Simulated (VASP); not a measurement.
# B2W (P6/mmm) in VASP: further runs, part 2 of 2

VASP 6.6.1.

## 4. Single point, PBEsol (volume scaled by 1.06, then relaxed in part)

Input file INCAR:

```
SYSTEM = B2W
  PREC = Accurate
  ENCUT = 520
  EDIFF = 1E-7
  ISMEAR = 0
  SIGMA = 0.1
  LREAL = .FALSE.
  LASPH = .TRUE.
  NELM = 60
  ALGO = Normal
  ISIF = 2
  LWAVE = .FALSE.
  LCHARG = .FALSE.
  GGA = PS
  NBANDS = 17
```

Input file KPOINTS:

```
regular mesh
0
G
  18 18 12
  0 0 0
```

Input file POSCAR:

```
B2W
1.0
    3.0583138074      0.0000000000      0.0000000000
   -1.5291569037      2.6485774499      0.0000000000
    0.0000000000      0.0000000000      3.4055174595
B W
2 1
Direct
    0.3333333333      0.6666666667      0.5000000000
    0.6666666667      0.3333333333      0.5000000000
    0.0000000000      0.0000000000      0.0000000000
```

Potentials or basis: VASP PAW PBE potentials, release 64 (B, W_sv).

The run is started by

```console
$ cat potpaw_PBE.64/B/POTCAR potpaw_PBE.64/W_sv/POTCAR > POTCAR
$ mpirun -np 1 vasp_std > vasp.out
```

OUTCAR:

```text
SYSTEM = B2W
   PREC = Accurate
   ENCUT = 520
   EDIFF = 1E-7
   ISMEAR = 0
   LREAL = .FALSE.
   LASPH = .TRUE.
   NELM = 60
   ISIF = 2
   GGA = PS

 ion  position               nearest neighbor table
   1  0.333  0.667  0.500-   2 1.77   2 1.77   2 1.77   3 2.45   3 2.45   3 2.45   3 2.45   3 2.45
                             3 2.45
   2  0.667  0.333  0.500-   1 1.77   1 1.77   1 1.77   3 2.45   3 2.45   3 2.45   3 2.45   3 2.45
                             3 2.45
   3  0.000  0.000  0.000-   1 2.45   2 2.45   1 2.45   2 2.45   1 2.45   1 2.45   2 2.45   2 2.45
                             2 2.45   2 2.45   1 2.45   1 2.45

  LATTYP: Found a hexagonal cell.
 ALAT       =     3.0583138074
 C/A-ratio  =     1.1135278045

  Lattice vectors:

 A1 = (   3.0583138074,   0.0000000000,   0.0000000000)
 A2 = (  -1.5291569037,   2.6485774499,   0.0000000000)
 A3 = (   0.0000000000,   0.0000000000,   3.4055174595)

Analysis of symmetry for initial positions (statically):
=====================================================================
 Subroutine PRICEL returns:
 Original cell was already a primitive cell.

 Routine SETGRP: Setting up the symmetry group for a
 hexagonal supercell.

 Subroutine GETGRP returns: Found 24 space group operations
 (whereof 24 operations were pure point group operations)
 out of a pool of 24 trial point group operations.

The static configuration has the point symmetry D_6h.

Analysis of symmetry for dynamics (positions and initial velocities):
=====================================================================
 Subroutine PRICEL returns:
 Original cell was already a primitive cell.

 Routine SETGRP: Setting up the symmetry group for a
 hexagonal supercell.

 Subroutine GETGRP returns: Found 24 space group operations
 (whereof 24 operations were pure point group operations)
 out of a pool of 24 trial point group operations.

[... 121 lines left out ...]
     AMIX     =   0.40;   BMIX     =  1.00
     AMIX_MAG =   1.60;   BMIX_MAG =  1.00
  volume/ion in A,a.u.               =       9.20        62.05
  Fermi-wavevector in a.u.,A,eV,Ry     =   1.470705  2.779229 29.429035  2.162973
  Thomas-Fermi vector in A             =   2.585929
   LORBIT       =      0    0 simple, 1 ext, 2 COOP (PROOUT), +10 PAW based schemes
   GGA     = PS    functional components
   LHFCALC =     F    Hartree Fock is set to
   AEXX    =    0.0000 exact exchange contribution
   IVDW    =     0    specifies the selected vdW correction
   LEPSILON=     F    determine dielectric tensor
   LRPA    =     F    only Hartree local field effects (RPA)
 non-spin polarized calculation
 Gauss-broadening in eV      SIGMA  =   0.10
  energy-cutoff  :      520.00
  volume of cell :       27.59
 maximum number of plane-waves:       757
 NGX is ok and might be reduce to    24
   NGX = 11   NGY = 11   NGZ = 13

 number of electron      20.0000001 magnetization

 Free energy of the ion-electron system (eV)
  ---------------------------------------------------
  ext. energy  EPLUGINS =         0.00000000
  ---------------------------------------------------
  free energy    TOTEN  =       -28.18846756 eV

  energy without entropy =      -28.18082766  energy(sigma->0) =      -28.18464761

 E-fermi :  11.3391     XC(G=0): -13.4164

 val. band max:       11.3314106182   @ k =   0.1111   0.1111   0.2500
 cond. band min:      11.3404521513   @ k =   0.2222   0.0000   0.0000
 fundamental gap:      0.0090415331
 Fermi energy:        11.3390519712

 k-point     1 :       0.0000    0.0000    0.0000
  band No.  band energies     occupation
      1     -63.6773      2.00000
      2     -27.9783      2.00000
      3     -27.6763      2.00000
      4     -27.6763      2.00000
      5      -4.0611      2.00000
      6       5.9492      2.00000
[... 457 lines left out ...]
      4     -27.8242      2.00000
      5      -0.3254      2.00000
      6       1.4987      2.00000
[... 9 lines left out ...]
     16      19.2747      0.00000
     17      22.9553      0.00000

 [... further k-points ...]

------------------------ aborting loop because EDIFF is reached ----------------------------------------

  FORCE on cell =-STRESS in cart. coord.  units (eV):
  Direction    XX          YY          ZZ          XY          YZ          ZX
  --------------------------------------------------------------------------------------
  -------------------------------------------------------------------------------------
  Total       -2.8927352     -2.8927352     -2.8962519     -0.0000000      0.0000000      0.0000000
  in kB     -168.0124375   -168.0124375   -168.2166886     -0.0000000      0.0000000      0.0000000
  external PRESSURE =    -168.0805212 kB  Pullay stress =       0.0000000 kB

 VOLUME and BASIS-vectors are now :
 -----------------------------------------------------------------------------
  energy-cutoff  :      520.00
  volume of cell :       27.59
      direct lattice vectors                 reciprocal lattice vectors
     3.058313807  0.000000000  0.000000000     0.326977564  0.188780585  0.000000000
    -1.529156904  2.648577450  0.000000000     0.000000000  0.377561170  0.000000000
     0.000000000  0.000000000  3.405517459     0.000000000  0.000000000  0.293641131

 POSITION                                       TOTAL-FORCE (eV/Angst)
 -----------------------------------------------------------------------------------
     -0.00000      1.76572      1.70276         0.000000     -0.000000      0.000000
      1.52916      0.88286      1.70276        -0.000000      0.000000      0.000000
      0.00000      0.00000      0.00000        -0.000000      0.000000      0.000000
 -----------------------------------------------------------------------------------
    total drift:                               -0.000000      0.000000     -0.000000

  FREE ENERGIE OF THE ION-ELECTRON SYSTEM (eV)
  ---------------------------------------------------
  free  energy   TOTEN  =       -28.1884675642 eV

  energy  without entropy=      -28.1808276643  energy(sigma->0) =      -28.18464761
```

OSZICAR:

```text
N       E                     dE             d eps       ncg     rms          rms(c)
DAV:   1     0.117746932643E+03    0.11775E+03   -0.10290E+04  8806   0.126E+03
DAV:   2    -0.277222481737E+02   -0.14547E+03   -0.14164E+03 10349   0.338E+02
DAV:   3    -0.315986646119E+02   -0.38764E+01   -0.38303E+01 10700   0.512E+01
DAV:   4    -0.316231668063E+02   -0.24502E-01   -0.24476E-01 10631   0.422E+00
DAV:   5    -0.316233212407E+02   -0.15443E-03   -0.15443E-03 10770   0.347E-01    0.271E+01
DAV:   6    -0.282476112385E+02    0.33757E+01   -0.15260E+01 10007   0.257E+01    0.671E+00
DAV:   7    -0.282055460769E+02    0.42065E-01   -0.46692E-01  9431   0.521E+00    0.485E+00
DAV:   8    -0.281887107869E+02    0.16835E-01   -0.21259E-02 10812   0.102E+00    0.130E-01
DAV:   9    -0.281884809901E+02    0.22980E-03   -0.75085E-04  9852   0.205E-01    0.475E-02
DAV:  10    -0.281884668872E+02    0.14103E-04   -0.94900E-05 10562   0.606E-02    0.156E-02
DAV:  11    -0.281884677819E+02   -0.89463E-06   -0.28782E-06  9923   0.145E-02    0.116E-02
DAV:  12    -0.281884675385E+02    0.24336E-06   -0.79137E-08  6961   0.231E-03    0.825E-04
DAV:  13    -0.281884675642E+02   -0.25688E-07   -0.20291E-08  4856   0.146E-03
   1 F= -.28188468E+02 E0= -.28184648E+02  d E =-.763990E-02
```

Run time: 2.4 min. Hardware: 1 thread of Intel Xeon Platinum 8259CL at 2.50GHz (Skylake/Cascade Lake), shared host; peak memory 0.24 GiB.

What came out:

```yaml
Free_energy: -28.1885 eV
Pressure: -16.8 GPa
Band_gap_on_the_k_mesh: zero (band 10 reaches 12.52 eV, above the bottom of band 11 at 9.33 eV)
```

Levels at points of the mesh, in eV from the Fermi level:
| k point | band 7 | band 8 | band 9 | band 10 | band 11 | band 12 | band 13 | band 14 |
| --- | --- | --- | --- | --- | --- | --- | --- | --- |
| (0.00, 0.00, 0.00) | -4.60 | -4.60 | -4.24 | 0.45 | 0.45 | 2.27 | 2.27 | 4.17 |
| (0.50, 0.00, 0.00) | -6.11 | -5.17 | -4.58 | -0.55 | 1.20 | 2.06 | 2.65 | 4.93 |
| (0.00, 0.00, 0.50) | -2.12 | -2.12 | -2.02 | -2.02 | -2.01 | -2.01 | -0.80 | 4.60 |
| (0.50, 0.00, 0.50) | -6.81 | -6.53 | -4.43 | 0.76 | 2.34 | 3.38 | 4.08 | 4.29 |

Caveat: the cell differs from its parent crystal (volume scaled by 1.06, then relaxed in part); the PAW data sets were made with another functional, which shifts forces and pressure a little; spin-orbit coupling is left out, which moves the levels of the heavy elements.

## 5. Relaxation of shape and atoms at fixed volume, PBEsol (volume scaled by 0.94)

Input file INCAR:

```
PREC = Accurate
ENCUT = 600
EDIFF = 1E-6
ISMEAR = 0
SIGMA = 0.1
LREAL = False
LASPH = True
NELM = 100
ALGO = Normal
ISIF = 4
LWAVE = False
LCHARG = False
GGA = PS
IBRION = 2
NSW = 50
EDIFFG = -0.01
```

Input file KPOINTS:

```
Automatic mesh
0
Gamma
  18 18 12
```

Input file POSCAR:

```
B2W
1.0
    2.9531874176      0.0000000000      0.0000000000
   -1.4765937088      2.5575353258      0.0000000000
    0.0000000000      0.0000000000      3.2388226787
B W
2 1
Direct
    0.3333333333      0.6666666667      0.5000000000
    0.6666666667      0.3333333333      0.5000000000
    0.0000000000      0.0000000000      0.0000000000
```

Potentials or basis: VASP PAW PBE potentials, release 64 (B, W_sv).

The run is started by

```console
$ cat potpaw_PBE.64/B/POTCAR potpaw_PBE.64/W_sv/POTCAR > POTCAR
$ mpirun -np 1 vasp_std > vasp.out
```

OUTCAR:

```text
PREC = Accurate
   ENCUT = 600
   EDIFF = 1E-6
   ISMEAR = 0
   LREAL = False
   LASPH = True
   NELM = 100
   ISIF = 4
   GGA = PS
   IBRION = 2
   NSW = 50
   EDIFFG = -0.01

 ion  position               nearest neighbor table
   1  0.333  0.667  0.500-   2 1.71   2 1.71   2 1.71   3 2.35   3 2.35   3 2.35   3 2.35   3 2.35
                             3 2.35
   2  0.667  0.333  0.500-   1 1.71   1 1.71   1 1.71   3 2.35   3 2.35   3 2.35   3 2.35   3 2.35
                             3 2.35
   3  0.000  0.000  0.000-   1 2.35   2 2.35   1 2.35   2 2.35   2 2.35   2 2.35   1 2.35   1 2.35
                             2 2.35   2 2.35   1 2.35   1 2.35

  LATTYP: Found a hexagonal cell.
 ALAT       =     2.9531874176
 C/A-ratio  =     1.0967210071

  Lattice vectors:

 A1 = (   2.9531874176,   0.0000000000,   0.0000000000)
 A2 = (  -1.4765937088,   2.5575353258,   0.0000000000)
 A3 = (   0.0000000000,   0.0000000000,   3.2388226787)

Analysis of symmetry for initial positions (statically):
=====================================================================
 Subroutine PRICEL returns:
 Original cell was already a primitive cell.

 Routine SETGRP: Setting up the symmetry group for a
 hexagonal supercell.

 Subroutine GETGRP returns: Found 24 space group operations
 (whereof 24 operations were pure point group operations)
 out of a pool of 24 trial point group operations.

The static configuration has the point symmetry D_6h.

Analysis of symmetry for dynamics (positions and initial velocities):
=====================================================================
 Subroutine PRICEL returns:
 Original cell was already a primitive cell.

 Routine SETGRP: Setting up the symmetry group for a
 hexagonal supercell.

 Subroutine GETGRP returns: Found 24 space group operations
 (whereof 24 operations were pure point group operations)
[... 145 lines left out ...]

 number of electron      20.0000003 magnetization

 Free energy of the ion-electron system (eV)
  ---------------------------------------------------
  ext. energy  EPLUGINS =         0.00000000
  ---------------------------------------------------
  free energy    TOTEN  =       -28.15111005 eV

  energy without entropy =      -28.14463252  energy(sigma->0) =      -28.14787128

------------------------ aborting loop because EDIFF is reached ----------------------------------------

  FORCE on cell =-STRESS in cart. coord.  units (eV):
  Direction    XX          YY          ZZ          XY          YZ          ZX
  --------------------------------------------------------------------------------------
  -------------------------------------------------------------------------------------
  Total        3.8862344      3.8862344      3.6922313     -0.0000000      0.0000000     -0.0000000
  in kB      254.5304511    254.5304511    241.8241449     -0.0000000      0.0000000     -0.0000000
  external PRESSURE =     250.2950157 kB  Pullay stress =       0.0000000 kB
[... 61 lines left out ...]
--------------------------------------- Ionic step        3  -------------------------------------------

 number of electron      20.0000002 magnetization

 Free energy of the ion-electron system (eV)
  ---------------------------------------------------
  ext. energy  EPLUGINS =         0.00000000
  ---------------------------------------------------
  free energy    TOTEN  =       -28.15148672 eV

  energy without entropy =      -28.14510872  energy(sigma->0) =      -28.14829772

 E-fermi :  13.1102     XC(G=0): -14.0385

 val. band max:       13.1085198375   @ k =   0.2778   0.2778   0.2500
 cond. band min:      13.1133625965   @ k =   0.1667   0.0556   0.5000
 fundamental gap:      0.0048427590
 Fermi energy:        13.1101542613

 k-point     1 :       0.0000    0.0000    0.0000
  band No.  band energies     occupation
      1     -61.8979      2.00000
      2     -26.3035      2.00000
      3     -25.8915      2.00000
      4     -25.8915      2.00000
      5      -3.4245      2.00000
      6       6.9368      2.00000
      7       7.6498      2.00000
      8       7.6498      2.00000
      9       8.6795      2.00000
     10      13.6178      0.00000
     11      13.6178      0.00000
     12      15.8434      0.00000
     13      15.8434      0.00000
     14      17.2559      0.00000
[... 377 lines left out ...]
      1     -61.8506      2.00000
      2     -26.5533      2.00000
      3     -26.1860      2.00000
      4     -26.1067      2.00000
      5       0.4712      2.00000
      6       2.5901      2.00000
      7       6.0097      2.00000
      8       6.4576      2.00000
      9       9.0060      2.00000
     10      10.9988      2.00000
     11      14.0052      0.00000
     12      15.8870      0.00000
     13      16.2327      0.00000
     14      19.4732      0.00000

 [... further k-points ...]

------------------------ aborting loop because EDIFF is reached ----------------------------------------

  FORCE on cell =-STRESS in cart. coord.  units (eV):
  Direction    XX          YY          ZZ          XY          YZ          ZX
  --------------------------------------------------------------------------------------
  -------------------------------------------------------------------------------------
  Total        3.7964604      3.7964604      3.7905537     -0.0000000      0.0000000      0.0000000
  in kB      248.6506679    248.6506679    248.2638082     -0.0000000      0.0000000      0.0000000
  external PRESSURE =     248.5217147 kB  Pullay stress =       0.0000000 kB
[... 18 lines left out ...]
  FREE ENERGIE OF THE ION-ELECTRON SYSTEM (eV)
  ---------------------------------------------------
  free  energy   TOTEN  =       -28.1514867207 eV

  energy  without entropy=      -28.1451087217  energy(sigma->0) =      -28.14829772

 reached required accuracy - stopping structural energy minimisation
```

OSZICAR:

```text
N       E                     dE             d eps       ncg     rms          rms(c)
DAV:   1     0.126939961948E+03    0.12694E+03   -0.11675E+04  7252   0.172E+03
DAV:   2    -0.273135883119E+02   -0.15425E+03   -0.15143E+03  8152   0.415E+02
DAV:   3    -0.317915135939E+02   -0.44779E+01   -0.43075E+01  9516   0.612E+01
DAV:   4    -0.318200104655E+02   -0.28497E-01   -0.28466E-01  8056   0.532E+00
[... 16 lines left out ...]
DAV:   1    -0.281521617333E+02   -0.76326E-03   -0.29080E-02  7564   0.190E+00    0.148E-01
DAV:   2    -0.281516250227E+02    0.53671E-03   -0.12766E-03  8020   0.307E-01    0.723E-02
DAV:   3    -0.281514886861E+02    0.13634E-03   -0.45893E-04  8698   0.158E-01    0.212E-02
DAV:   4    -0.281514872506E+02    0.14355E-05   -0.12304E-05  7702   0.320E-02    0.882E-03
DAV:   5    -0.281514867207E+02    0.52997E-06   -0.51707E-07  4604   0.704E-03
   3 F= -.28151487E+02 E0= -.28148298E+02  d E =-.376670E-03
```

It took 3.3 min on 1 thread of Intel Xeon Platinum 8259CL at 2.50GHz (Skylake/Cascade Lake), shared host; peak memory 0.23 GiB.

Results:

```
Free energy               : -28.1515 eV
Energy gained by relaxing : 0.1 meV/atom
Ionic steps               : 3
Pressure after relaxing   : 24.9 GPa
Band gap on the k mesh    : zero (band 10 reaches 14.62 eV, above the bottom of band 11 at 10.67 eV)
```

The path:
```csv
step,energy change (eV),largest force (eV/Å),pressure (GPa),volume (Å³)
1,0.0000,0.0000,25.03,24.46
2,-0.0003,0.0000,24.92,24.46
3,-0.0004,0.0000,24.85,24.46
```

Final structure:
```
B W
1.0
     2.95913    0.00000    0.00000
    -1.47957    2.56268    0.00000
     0.00000    0.00000    3.22582
B W
2 1
Direct
  0.33333 0.66667 0.50000
  0.66667 0.33333 0.50000
  0.00000 0.00000 0.00000
```

Levels at points of the mesh, in eV from the Fermi level:
```
           k point  band 8  band 9  band 10  band 11  band 12  band 13
(0.00, 0.00, 0.00)   -5.46   -4.43     0.51     0.51     2.73     2.73
(0.50, 0.00, 0.00)   -6.07   -5.16    -0.65     1.18     2.25     3.02
(0.00, 0.00, 0.50)   -2.75   -2.49    -2.49    -2.44    -2.44    -0.58
(0.50, 0.00, 0.50)   -7.53   -4.75     1.22     2.65     3.59     5.11
```

Caveat: the cell differs from its parent crystal (volume scaled by 0.94); the PAW data sets were made with another functional, which shifts forces and pressure a little; spin-orbit coupling is left out, which moves the levels of the heavy elements.

## 6. The runs side by side

```csv
task,cell,cutoff (eV),gap on the mesh (eV),pressure (GPa)
single point,"a = 3.010, b = 3.010, c = 3.317 Å, angles 90.0, 90.0, 120.0°, 3 atoms",520,none,0.9
single point,"a = 3.035, b = 3.035, c = 3.361 Å, angles 90.0, 90.0, 120.0°, 3 atoms",520,none,-8.7
single point,"a = 3.058, b = 3.058, c = 3.406 Å, angles 90.0, 90.0, 120.0°, 3 atoms",520,none,-16.8
relaxation of shape and atoms at fixed volume,"relaxed from a = 2.953, b = 2.953, c = 3.239 Å, angles 90.0, 90.0, 120.0°, 3 atoms",600,none,24.9
```

Alike in all rows: level PBEsol; potentials or basis VASP PAW PBE potentials, release 64 (B, W_sv); no spin polarisation; k mesh 18 × 18 × 12; smearing gaussian 0.1 eV.

Caveats: the PAW data sets were made with another functional, which shifts forces and pressure a little; spin-orbit coupling is left out, which moves the levels of the heavy elements.

Total energies depend on the potentials used, so only differences within one code and one set of settings carry meaning.
